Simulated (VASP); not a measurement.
# TiHg (P4/mmm) in VASP: vibrations by perturbation theory with PBEsol

Aim: the vibrations by perturbation theory of TiHg with PBEsol.

All numbers are computed with VASP 6.6.1; they aren't measurements. Logs are shortened: lines on timing, memory, paths and dates and some standing lists are left out, and cuts for length are marked.

## (1) The cell of the first run

It takes space group P4/mmm (No. 123, tetragonal). The conventional cell has a = 2.956 Å, b = 2.956 Å, c = 4.027 Å, α = 90.00°, β = 90.00°, γ = 90.00°. Ti (site symmetry 4/mmm) has 8 Hg at 2.90 Å and 4 Ti at 2.96 Å within 3.8 Å. Hg (site symmetry 4/mmm) has 8 Ti at 2.90 Å and 4 Hg at 2.96 Å within 3.8 Å.

## (2) Vibrations by perturbation theory, PBEsol (17.59 Å³/atom)

INCAR

```
SYSTEM = TiHg
ALGO     = Normal         ! electronic algorithm
EDIFF    = 1E-8           ! SCF threshold, eV
ENCUT    = 520            ! plane-wave cutoff, eV
GGA      = PS             ! functional
IBRION   = 8              ! ionic algorithm
ISIF     = 2              ! what is computed and relaxed
ISMEAR   = -1             ! smearing method
LASPH    = .True.         ! aspherical terms in the spheres
LCHARG   = .False.        ! write CHGCAR
LREAL    = .False.        ! projectors in reciprocal space
LWAVE    = .False.        ! write WAVECAR
NBANDS   = 19             ! bands
NELM     = 60             ! most SCF steps
NSW      = 1              ! ionic steps
PREC     = Accurate       ! precision mode
SIGMA    = 0.1            ! smearing width, eV
```

KPOINTS

```
k-points
0
Gamma
  14 14 10
  0 0 0
```

POSCAR

```
TiHg
1.0
    2.9556442676      0.0000000000      0.0000000000
    0.0000000000      2.9556442676      0.0000000000
    0.0000000000      0.0000000000      4.0273849482
Ti Hg
1 1
Direct
    0.5000000000      0.5000000000      0.5000000000
    0.0000000000      0.0000000000      0.0000000000
```

Potentials or basis: VASP PAW PBE potentials, release 64 (Ti_sv, Hg).

Run with:

```sh
cat potpaw_PBE.64/Ti_sv/POTCAR potpaw_PBE.64/Hg/POTCAR > POTCAR
mpirun -np 1 vasp_std > vasp.out
```

OUTCAR:

```text
SYSTEM = TiHg
   EDIFF = 1E-8
   ENCUT = 520
   GGA = PS
   IBRION = 8
   ISIF = 2
   ISMEAR = -1
   LASPH = .True.
   LREAL = .False.
   NELM = 60
   NSW = 1
   PREC = Accurate

 ion  position               nearest neighbor table
   1  0.500  0.500  0.500-   2 2.90   2 2.90   2 2.90   2 2.90   2 2.90   2 2.90   2 2.90   2 2.90

   2  0.000  0.000  0.000-   1 2.90   1 2.90   1 2.90   1 2.90   1 2.90   1 2.90   1 2.90   1 2.90

  LATTYP: Found a simple tetragonal cell.
 ALAT       =     2.9556442676
 C/A-ratio  =     1.3626081435

  Lattice vectors:

 A1 = (   2.9556442676,   0.0000000000,   0.0000000000)
 A2 = (   0.0000000000,   2.9556442676,   0.0000000000)
 A3 = (   0.0000000000,   0.0000000000,   4.0273849482)

Analysis of symmetry for initial positions (statically):
=====================================================================
 Subroutine PRICEL returns:
 Original cell was already a primitive cell.

 Routine SETGRP: Setting up the symmetry group for a
 simple tetragonal supercell.

 Subroutine GETGRP returns: Found 16 space group operations
 (whereof 16 operations were pure point group operations)
 out of a pool of 16 trial point group operations.

The static configuration has the point symmetry D_4h.

Analysis of symmetry for dynamics (positions and initial velocities):
=====================================================================
 Subroutine PRICEL returns:
 Original cell was already a primitive cell.

 Routine SETGRP: Setting up the symmetry group for a
 simple tetragonal supercell.

 Subroutine GETGRP returns: Found 16 space group operations
 (whereof 16 operations were pure point group operations)
 out of a pool of 16 trial point group operations.

The dynamic configuration has the point symmetry D_4h.

 Subroutine INISYM returns: Found 16 space group operations
 (whereof 16 operations are pure point group operations),
 and found     1 'primitive' translations

----------------------------------------------------------------------------------------

                                     Primitive cell

  volume of cell :      35.1826

  direct lattice vectors                    reciprocal lattice vectors
     2.955644268  0.000000000  0.000000000     0.338335709  0.000000000  0.000000000
     0.000000000  2.955644268  0.000000000     0.000000000  0.338335709  0.000000000
     0.000000000  0.000000000  4.027384948     0.000000000  0.000000000  0.248300079

  length of vectors
     2.955644268  2.955644268  4.027384948     0.338335709  0.338335709  0.248300079

  position of ions in fractional coordinates (direct lattice)
     0.500000000  0.500000000  0.500000000
     0.000000000  0.000000000  0.000000000

  ion indices of the primitive-cell ions
   primitive index   ion index
                 1           1
                 2           2

----------------------------------------------------------------------------------------

 KPOINTS: k-points

Automatic generation of k-mesh.
 Grid dimensions read from file:
 generate k-points for:   14   14   10

 Generating k-lattice:

  Cartesian coordinates                     Fractional coordinates (reciprocal lattice)
     0.024166836  0.000000000  0.000000000     0.071428571  0.000000000  0.000000000
     0.000000000  0.024166836  0.000000000     0.000000000  0.071428571  0.000000000
[... 71 lines left out ...]
   EMIN   =  10.00;   EMAX   =-10.00  energy-range for DOS
   EFERMI =   0.00;   METHOD = LEGACY
   ISMEAR =    -1;   SIGMA  =   0.10  broadening in eV -4-tet -1-fermi 0-gaus
   EFERMI_NEDOS =   21; number of points for ismear=-14 and -15
   IALGO  =     38    algorithm
   IMIX   =      4    mixing-type and parameters
     AMIX     =   0.40;   BMIX     =  1.00
     AMIX_MAG =   1.60;   BMIX_MAG =  1.00
  volume/ion in A,a.u.               =      17.59       118.71
  Fermi-wavevector in a.u.,A,eV,Ry     =   1.441129  2.723338 28.257284  2.076852
  Thomas-Fermi vector in A             =   2.559796
   LORBIT       =      0    0 simple, 1 ext, 2 COOP (PROOUT), +10 PAW based schemes
   GGA     = PS    functional components
   LHFCALC =     F    Hartree Fock is set to
   AEXX    =    0.0000 exact exchange contribution
   IVDW    =     0    specifies the selected vdW correction
   LEPSILON=     F    determine dielectric tensor
   LRPA    =     F    only Hartree local field effects (RPA)
 non-spin polarized calculation
  energy-cutoff  :      520.00
  volume of cell :       35.18
 maximum number of plane-waves:       971
 NGX is ok and might be reduce to    24
   NGX = 11   NGY = 11   NGZ = 15

--------------------------------------- Ionic step        1  -------------------------------------------

 number of electron      23.9999994 magnetization

 Free energy of the ion-electron system (eV)
  ---------------------------------------------------
  ext. energy  EPLUGINS =         0.00000000
  ---------------------------------------------------
  free energy    TOTEN  =        -9.19646140 eV

  energy without entropy =       -9.11634679  energy(sigma->0) =       -9.15640410

 E-fermi :   6.6917     XC(G=0): -12.1538

 val. band max:        6.6833860325   @ k =   0.5000   0.3571   0.1000
 cond. band min:       6.6952520234   @ k =   0.2143   0.1429   0.4000
 fundamental gap:      0.0118659909
 Fermi energy:         6.6916990431

 k-point     1 :       0.0000    0.0000    0.0000
  band No.  band energies     occupation
      1     -50.0804      2.00000
      2     -26.5870      2.00000
      3     -26.2085      2.00000
      4     -26.2085      2.00000
      5      -3.0393      2.00000
      6      -2.1269      2.00000
[... 505 lines left out ...]
      6      -1.2244      2.00000
[... 11 lines left out ...]
     18      14.0691      0.00000
     19      15.9753      0.00000

 [... further k-points ...]
[... 5 lines left out ...]
  --------------------------------------------------------------------------------------
  -------------------------------------------------------------------------------------
  Total        0.5582186      0.5582186      0.5455168      0.0000000      0.0000000      0.0000000
  in kB       25.4206965     25.4206965     24.8422669      0.0000000      0.0000000      0.0000000
  external PRESSURE =      25.2278867 kB  Pullay stress =       0.0000000 kB

 VOLUME and BASIS-vectors are now :
 -----------------------------------------------------------------------------
  energy-cutoff  :      520.00
  volume of cell :       35.18
      direct lattice vectors                 reciprocal lattice vectors
     2.955644268  0.000000000  0.000000000     0.338335709  0.000000000  0.000000000
     0.000000000  2.955644268  0.000000000     0.000000000  0.338335709  0.000000000
     0.000000000  0.000000000  4.027384948     0.000000000  0.000000000  0.248300079

 POSITION                                       TOTAL-FORCE (eV/Angst)
 -----------------------------------------------------------------------------------
      1.47782      1.47782      2.01369         0.000000      0.000000      0.000000
      0.00000      0.00000      0.00000         0.000000      0.000000      0.000000
 -----------------------------------------------------------------------------------
    total drift:                                0.000000      0.000000     -0.000000

  FREE ENERGIE OF THE ION-ELECTRON SYSTEM (eV)
  ---------------------------------------------------
  free  energy   TOTEN  =        -9.1964613980 eV

  energy  without entropy=       -9.1163467927  energy(sigma->0) =       -9.15640410

[... ionic steps 2 to 3 ...]

--------------------------------------- Ionic step        4  -------------------------------------------

------------------------ aborting loop because EDIFF is reached ----------------------------------------
[... 11 lines left out ...]
[... ionic steps 8 to 8 ...]

--------------------------------------- Ionic step        9  -------------------------------------------

 Free energy of the ion-electron system (eV)
  ---------------------------------------------------
  ---------------------------------------------------
  free energy    TOTEN  =        -0.38106341 eV

  energy without entropy =       -0.38106340

------------------------ aborting loop because EDIFF is reached ----------------------------------------

 INTERNAL STRAIN TENSOR  FOR ION    2  DIRECTION 3   (eV/Angst):
 -----------------------------------------------------------------------------
    -0.04076  0.00000  0.00000
     0.00000 -0.04076 -0.00000
     0.00000 -0.00000  0.03614

 INTERNAL STRAIN TENSOR FOR ION    2 for displacements in x,y,z  (eV/Angst):
          X           Y           Z          XY          YZ          ZX
  --------------------------------------------------------------------------------
  x     0.00000     0.00000     0.00000     0.00000     0.00000     0.00000
  y     0.00000     0.00000     0.00000     0.00000     0.00000     0.00000
  z     0.00000     0.00000     0.00000     0.00000     0.00000     0.00000

 SECOND DERIVATIVES (NOT SYMMETRIZED)
 ------------------------------------
               1X          1Y          1Z          2X          2Y          2Z
  1X    -3.454830    0.000000    0.000000    3.454830    0.000000    0.000000
  1Y     0.000000   -3.454830    0.000000    0.000000    3.454830    0.000000
  1Z     0.000000   -0.000000   -6.157742    0.000000    0.000000    6.157742
  2X     3.473170    0.000000    0.000000   -3.473170    0.000000    0.000000
  2Y     0.000000    3.473170    0.000000    0.000000   -3.473170    0.000000
  2Z     0.000000   -0.000000    6.149221    0.000000    0.000000   -6.149221

 Eigenvectors and eigenvalues of the dynamical matrix
 ----------------------------------------------------

   1 f  =    6.238912 THz    39.200238 2PiTHz  208.107692 cm-1    25.802054 meV
             X         Y         Z           dx          dy          dz
      1.477822  1.477822  2.013692    -0.000000   -0.000000   -0.898619
      0.000000  0.000000  0.000000    -0.000000    0.000000    0.438730
[... 21 lines left out ...]
   6 f/i=    0.004890 THz     0.030727 2PiTHz    0.163123 cm-1     0.020225 meV
             X         Y         Z           dx          dy          dz
      1.477822  1.477822  2.013692     0.422756    0.121664    0.000000
      0.000000  0.000000  0.000000     0.863012    0.248364    0.000000

--------------------------------------------------------------------------------------------------------

 ELASTIC MODULI CONTR FROM IONIC RELAXATION (kBar)
 Direction    XX          YY          ZZ          XY          YZ          ZX
 --------------------------------------------------------------------------------
 XX           0.0000      0.0000      0.0000      0.0000      0.0000      0.0000
 YY           0.0000      0.0000      0.0000      0.0000      0.0000      0.0000
 ZZ           0.0000      0.0000      0.0000      0.0000      0.0000      0.0000
 XY           0.0000      0.0000      0.0000      0.0000      0.0000      0.0000
 YZ           0.0000      0.0000      0.0000      0.0000      0.0000      0.0000
 ZX           0.0000      0.0000      0.0000      0.0000      0.0000      0.0000
 --------------------------------------------------------------------------------
```

Wall time 36 min (1 thread of Oxide Virtual Turin-like, shared host); peak memory 0.59 GiB.

What came out:

```
Highest phonon frequency at Γ : 208 cm⁻¹
```

Phonon frequencies in cm⁻¹ (negative: imaginary):
| q point | frequencies |
| --- | --- |
| (0.000, 0.000, 0.000) | 0 0 0 156 156 208 |

Caveat: the cell stands under pressure or tension, which shifts response properties; the PAW data sets were made with another functional, which shifts forces and pressure a little; spin-orbit coupling is left out, which moves the levels of the heavy elements.
